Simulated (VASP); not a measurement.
# K2Pd (P1) in VASP: single point with PBEsol

Aim: the single point of K2Pd with PBEsol.

Everything below comes from runs of VASP 6.6.1. Logs are shortened: lines on timing, memory, paths and dates and some standing lists are left out, and cuts for length are marked.

## 1. The cell of the first run

The typed cell holds 3 atoms: a = 5.657 Å, b = 5.657 Å, c = 3.333 Å, α = 90.00°, β = 90.00°, γ = 90.00°.

## 2. Single point, PBEsol

INCAR

```
PREC = Accurate
ENCUT = 520
EDIFF = 1E-6
ISMEAR = 0
SIGMA = 0.15
LREAL = False
LASPH = True
NELM = 100
ALGO = Normal
ISIF = 2
LWAVE = False
LCHARG = True
GGA = PS
LELF = True
LVHAR = True
NBANDS = 21
```

KPOINTS

```
regular mesh
0
Gamma
  6 6 10
```

POSCAR

```
K2Pd
1.0
    5.6568017265      0.0000000000      0.0000000000
    0.0000000000      5.6568017265      0.0000000000
    0.0000000000      0.0000000000      3.3334218237
K Pd
2 1
Direct
   -0.0003442181      0.5000040790      0.4992021219
    0.5000006046      0.0002006388      0.4990692496
    0.0003436135     -0.0002047179      0.0017286284
```

Potentials or basis: VASP PAW PBE potentials, release 64 (K_sv, Pd).

The run is started by

```sh
cat potpaw_PBE.64/K_sv/POTCAR potpaw_PBE.64/Pd/POTCAR > POTCAR
mpirun -np 1 vasp_std > vasp.out
```

OUTCAR:

```text
PREC = Accurate
   ENCUT = 520
   EDIFF = 1E-6
   ISMEAR = 0
   LREAL = False
   LASPH = True
   NELM = 100
   ISIF = 2
   GGA = PS

 ion  position               nearest neighbor table
   1  1.000  0.500  0.499-   3 3.28   3 3.28   3 3.29   3 3.29
   2  0.500  0.000  0.499-   3 3.28   3 3.28   3 3.29   3 3.29
   3  0.000  1.000  0.002-   2 3.28   1 3.28   1 3.28   2 3.28   2 3.29   1 3.29   1 3.29   2 3.29

  LATTYP: Found a simple tetragonal cell.
 ALAT       =     5.6568017265
 C/A-ratio  =     0.5892767654

  Lattice vectors:

 A1 = (   5.6568017265,   0.0000000000,   0.0000000000)
 A2 = (   0.0000000000,   5.6568017265,   0.0000000000)
 A3 = (   0.0000000000,   0.0000000000,   3.3334218237)

Analysis of symmetry for initial positions (statically):
=====================================================================
 Subroutine PRICEL returns:
 Original cell was already a primitive cell.

 Routine SETGRP: Setting up the symmetry group for a
 simple tetragonal supercell.

 Subroutine GETGRP returns: Found  1 space group operations
 (whereof  1 operations were pure point group operations)
 out of a pool of 16 trial point group operations.

The static configuration has the point symmetry C_1 .

Analysis of symmetry for dynamics (positions and initial velocities):
=====================================================================
 Subroutine PRICEL returns:
 Original cell was already a primitive cell.

 Routine SETGRP: Setting up the symmetry group for a
 simple tetragonal supercell.

 Subroutine GETGRP returns: Found  1 space group operations
 (whereof  1 operations were pure point group operations)
 out of a pool of 16 trial point group operations.

The dynamic configuration has the point symmetry C_1 .

 Subroutine INISYM returns: Found  1 space group operations
 (whereof  1 operations are pure point group operations),
 and found     1 'primitive' translations

----------------------------------------------------------------------------------------

                                     Primitive cell

  volume of cell :     106.6675

  direct lattice vectors                    reciprocal lattice vectors
     5.656801727  0.000000000  0.000000000     0.176778337  0.000000000  0.000000000
     0.000000000  5.656801727  0.000000000     0.000000000  0.176778337  0.000000000
     0.000000000  0.000000000  3.333421824     0.000000000  0.000000000  0.299992036

  length of vectors
     5.656801727  5.656801727  3.333421824     0.176778337  0.176778337  0.299992036

  position of ions in fractional coordinates (direct lattice)
     0.999655782  0.500004079  0.499202122
     0.500000605  0.000200639  0.499069250
     0.000343614  0.999795282  0.001728628

  ion indices of the primitive-cell ions
   primitive index   ion index
                 1           1
                 2           2
                 3           3

----------------------------------------------------------------------------------------

 KPOINTS: regular mesh

Automatic generation of k-mesh.
 Grid dimensions read from file:
 generate k-points for:    6    6   10

 Generating k-lattice:

  Cartesian coordinates                     Fractional coordinates (reciprocal lattice)
     0.029463056  0.000000000  0.000000000     0.166666667  0.000000000  0.000000000
     0.000000000  0.029463056  0.000000000     0.000000000  0.166666667  0.000000000
     0.000000000  0.000000000  0.029999204     0.000000000  0.000000000  0.100000000

  Length of vectors
     0.029463056  0.029463056  0.029999204

  Shift w.r.t. Gamma in fractional coordinates (k-lattice)
     0.000000000  0.000000000  0.000000000

 Subroutine IBZKPT returns following result:
 ===========================================

 Found    184 irreducible k-points:

 Following reciprocal coordinates:
            Coordinates               Weight
  0.000000  0.000000  0.000000      1.000000
  0.166667  0.000000  0.000000      2.000000
  0.000000  0.166667  0.000000      2.000000
  0.333333  0.000000  0.000000      2.000000
  0.000000  0.333333  0.000000      2.000000
  0.500000  0.000000  0.000000      1.000000
[... 16 lines left out ...]
  0.000000  0.166667  0.100000      2.000000
 -0.166667  0.000000  0.100000      2.000000
 [... further k-points ...]
   k-points           NKPTS =    184   k-points in BZ     NKDIM =    184   number of bands    NBANDS=     21
   number of dos      NEDOS =    301   number of ions     NIONS =      3
   total plane-waves  NPLWV =  49392
   dimension x,y,z NGX =    42 NGY =   42 NGZ =   28
   dimension x,y,z NGXF=    84 NGYF=   84 NGZF=   56
   ions per type =               2   1
   NGX,Y,Z   is equivalent  to a cutoff of  12.34, 12.34, 13.96 a.u.
   NGXF,Y,Z  is equivalent  to a cutoff of  24.69, 24.69, 27.93 a.u.
 SYSTEM =  unknown system
   PREC   = accura    normal or accurate (medium, high low for compatibility)
   ISTART =      0    job   : 0-new  1-cont  2-samecut
   ICHARG =      2    charge: 1-file 2-atom 10-const
   ISPIN  =      1    spin polarized calculation?
   LNONCOLLINEAR =      F non collinear calculations
   LSORBIT =      F    spin-orbit coupling
   LASPH  =      T    aspherical Exc in radial PAW
   ENCUT  =  520.0 eV  38.22 Ry    6.18 a.u.  10.52 10.52  6.20*2*pi/ulx,y,z
   NELM   =    100;   NELMIN=  2; NELMDL= -5     # of ELM steps
   EDIFF  = 0.1E-05   stopping-criterion for ELM
   LREAL  =      F    real-space projection
   EDIFFG = 0.1E-04   stopping-criterion for IOM
   NSW    =      0    number of steps for IOM
   IBRION =     -1    ionic relax: 0-MD 1-quasi-New 2-CG
   NFREE  =      0    steps in history (QN), initial steepest desc. (CG)
   ISIF   =      2    stress and relaxation
   ISYM   =      2    0-nonsym 1-usesym 2-fastsym
   POTIM  = 0.5000    time-step for ionic-motion
   TEBEG  =    0.0;   TEEND  =   0.0 temperature during run
   PSTRESS=    0.0 pullay stress
   NELECT =      28.0000    total number of electrons
   NUPDOWN=      -1.0000    fix difference up-down
   EMIN   =  10.00;   EMAX   =-10.00  energy-range for DOS
   EFERMI =   0.00;   METHOD = LEGACY
   ISMEAR =     0;   SIGMA  =   0.15  broadening in eV -4-tet -1-fermi 0-gaus
   EFERMI_NEDOS =   21; number of points for ismear=-14 and -15
   IALGO  =     38    algorithm
   IMIX   =      4    mixing-type and parameters
     AMIX     =   0.40;   BMIX     =  1.00
     AMIX_MAG =   1.60;   BMIX_MAG =  1.00
  volume/ion in A,a.u.               =      35.56       239.94
  Fermi-wavevector in a.u.,A,eV,Ry     =   1.048214  1.980838 14.949447  1.098753
  Thomas-Fermi vector in A             =   2.183127
   LORBIT       =      0    0 simple, 1 ext, 2 COOP (PROOUT), +10 PAW based schemes
   GGA     = PS    functional components
   LHFCALC =     F    Hartree Fock is set to
   AEXX    =    0.0000 exact exchange contribution
   IVDW    =     0    specifies the selected vdW correction
   LEPSILON=     F    determine dielectric tensor
   LRPA    =     F    only Hartree local field effects (RPA)
 non-spin polarized calculation
 Gauss-broadening in eV      SIGMA  =   0.15
  energy-cutoff  :      520.00
  volume of cell :      106.67
 maximum number of plane-waves:      2908
   NGX = 21   NGY = 21   NGZ = 13

 number of electron      27.9999998 magnetization

 Free energy of the ion-electron system (eV)
  ---------------------------------------------------
  ext. energy  EPLUGINS =         0.00000000
  ---------------------------------------------------
  free energy    TOTEN  =        -7.54752116 eV

  energy without entropy =       -7.53069873  energy(sigma->0) =       -7.53910994

 E-fermi :   1.6524     XC(G=0):  -7.8379

 val. band max:        1.5945412661   @ k =   0.5000   0.1667   0.2000
 cond. band min:       1.6679523273   @ k =   0.1667  -0.3333   0.4000
 fundamental gap:      0.0734110612
 Fermi energy:         1.6523821361

 k-point     1 :       0.0000    0.0000    0.0000
  band No.  band energies     occupation
      1     -29.4829      2.00000
      2     -29.4587      2.00000
      3     -13.1539      2.00000
      4     -13.1539      2.00000
      5     -12.9157      2.00000
      6     -12.9157      2.00000
[... 13 lines left out ...]
     20       5.6938      0.00000
     21       8.7233      0.00000

 k-point     2 :       0.1667    0.0000    0.0000
  band No.  band energies     occupation
      1     -29.4812      2.00000
      2     -29.4603      2.00000
      3     -13.1482      2.00000
      4     -13.1461      2.00000
      5     -12.9292      2.00000
      6     -12.9240      2.00000
[... 13 lines left out ...]
     20       5.6432      0.00000
     21       7.7809      0.00000

 k-point     3 :       0.0000    0.1667    0.0000
  band No.  band energies     occupation
      1     -29.4812      2.00000
      2     -29.4603      2.00000
      3     -13.1482      2.00000
      4     -13.1461      2.00000
      5     -12.9292      2.00000
      6     -12.9240      2.00000
[... 13 lines left out ...]
     20       5.6432      0.00000
     21       7.7809      0.00000

 k-point     4 :       0.3333    0.0000    0.0000
  band No.  band energies     occupation
      1     -29.4767      2.00000
      2     -29.4646      2.00000
      3     -13.1340      2.00000
      4     -13.1286      2.00000
      5     -12.9588      2.00000
      6     -12.9426      2.00000
[... 13 lines left out ...]
     20       5.9599      0.00000
     21       6.8428      0.00000

 k-point     5 :       0.0000    0.3333    0.0000
  band No.  band energies     occupation
      1     -29.4767      2.00000
      2     -29.4646      2.00000
      3     -13.1340      2.00000
      4     -13.1286      2.00000
      5     -12.9588      2.00000
      6     -12.9426      2.00000
[... 13 lines left out ...]
     20       5.9599      0.00000
     21       6.8428      0.00000
[... 382 lines left out ...]
     20       5.8278      0.00000
     21       8.3346      0.00000

 k-point    22 :       0.1667    0.0000    0.1000
  band No.  band energies     occupation
      1     -29.4729      2.00000
      2     -29.4522      2.00000
      3     -13.1378      2.00000
      4     -13.1358      2.00000
      5     -12.9198      2.00000
      6     -12.9150      2.00000
[... 13 lines left out ...]
     20       5.8052      0.00000
     21       7.6934      0.00000

 k-point    23 :       0.0000    0.1667    0.1000
  band No.  band energies     occupation
      1     -29.4729      2.00000
      2     -29.4522      2.00000
      3     -13.1378      2.00000
      4     -13.1358      2.00000
      5     -12.9198      2.00000
      6     -12.9150      2.00000
[... 13 lines left out ...]
     20       5.8052      0.00000
     21       7.6934      0.00000

 k-point    24 :      -0.1667    0.0000    0.1000
  band No.  band energies     occupation
      1     -29.4729      2.00000
      2     -29.4522      2.00000
      3     -13.1378      2.00000
      4     -13.1358      2.00000
      5     -12.9198      2.00000
      6     -12.9150      2.00000
[... 13 lines left out ...]
     20       5.8052      0.00000
     21       7.6934      0.00000

 [... further k-points ...]

------------------------ aborting loop because EDIFF is reached ----------------------------------------

  FORCE on cell =-STRESS in cart. coord.  units (eV):
  Direction    XX          YY          ZZ          XY          YZ          ZX
  --------------------------------------------------------------------------------------
  -------------------------------------------------------------------------------------
  Total        0.0413612      0.0413367      0.0738945      0.0000180     -0.0000221      0.0000356
  in kB        0.6212579      0.6208890      1.1099168      0.0002706     -0.0003322      0.0005342
  external PRESSURE =       0.7840213 kB  Pullay stress =       0.0000000 kB

 VOLUME and BASIS-vectors are now :
 -----------------------------------------------------------------------------
  energy-cutoff  :      520.00
  volume of cell :      106.67
      direct lattice vectors                 reciprocal lattice vectors
     5.656801727  0.000000000  0.000000000     0.176778337  0.000000000  0.000000000
     0.000000000  5.656801727  0.000000000     0.000000000  0.176778337  0.000000000
     0.000000000  0.000000000  3.333421824     0.000000000  0.000000000  0.299992036

 POSITION                                       TOTAL-FORCE (eV/Angst)
 -----------------------------------------------------------------------------------
      5.65485      2.82842      1.66405         0.001748     -0.001007      0.003940
      2.82840      0.00113      1.66361         0.001588     -0.001009      0.004076
      0.00194      5.65564      0.00576        -0.003336      0.002016     -0.008015
 -----------------------------------------------------------------------------------
    total drift:                                0.000013     -0.000007     -0.000098

  FREE ENERGIE OF THE ION-ELECTRON SYSTEM (eV)
  ---------------------------------------------------
  free  energy   TOTEN  =        -7.5475211579 eV

  energy  without entropy=       -7.5306987278  energy(sigma->0) =       -7.53910994
```

It took 2.9 min on 1 thread of Intel Xeon 6975P-C (Granite Rapids), shared host; peak memory 0.5 GiB.

Results:

- Free energy: -7.5475 eV
- Pressure: 0.1 GPa
- Largest force: 0.009 eV/Å
- Band gap on the k mesh: zero (bands 14 and 15 overlap by 2.14 eV)

Forces on the atoms (eV/Å):
```
K    0.002 -0.001  0.004
K    0.002 -0.001  0.004
Pd  -0.003  0.002 -0.008
```

Levels at points of the mesh, in eV from the Fermi level:
```
           k point  band 12  band 13  band 14  band 15  band 16  band 17
(0.00, 0.00, 0.00)    -1.82    -1.22    -1.22     0.65     2.27     2.27
(0.50, 0.00, 0.00)    -1.48    -1.22    -1.16    -0.90     2.23     2.62
(0.00, 0.50, 0.00)    -1.48    -1.22    -1.16    -0.90     2.23     2.62
(0.50, 0.50, 0.00)    -1.16    -1.16    -1.12    -0.08    -0.08     0.91
(0.00, 0.00, 0.50)    -1.54    -1.38     0.57     1.26     1.98     1.98
(0.50, 0.00, 0.50)    -1.60    -1.41     1.23     1.49     1.50     2.63
(0.00, 0.50, 0.50)    -1.60    -1.41     1.23     1.49     1.50     2.63
(0.50, 0.50, 0.50)    -1.70    -1.61     1.00     1.86     2.42     3.44
```

Caveat: the PAW data sets were made with another functional, which shifts forces and pressure a little.

The gap in the log of VASP goes by the Fermi energy; the results here count the filled bands.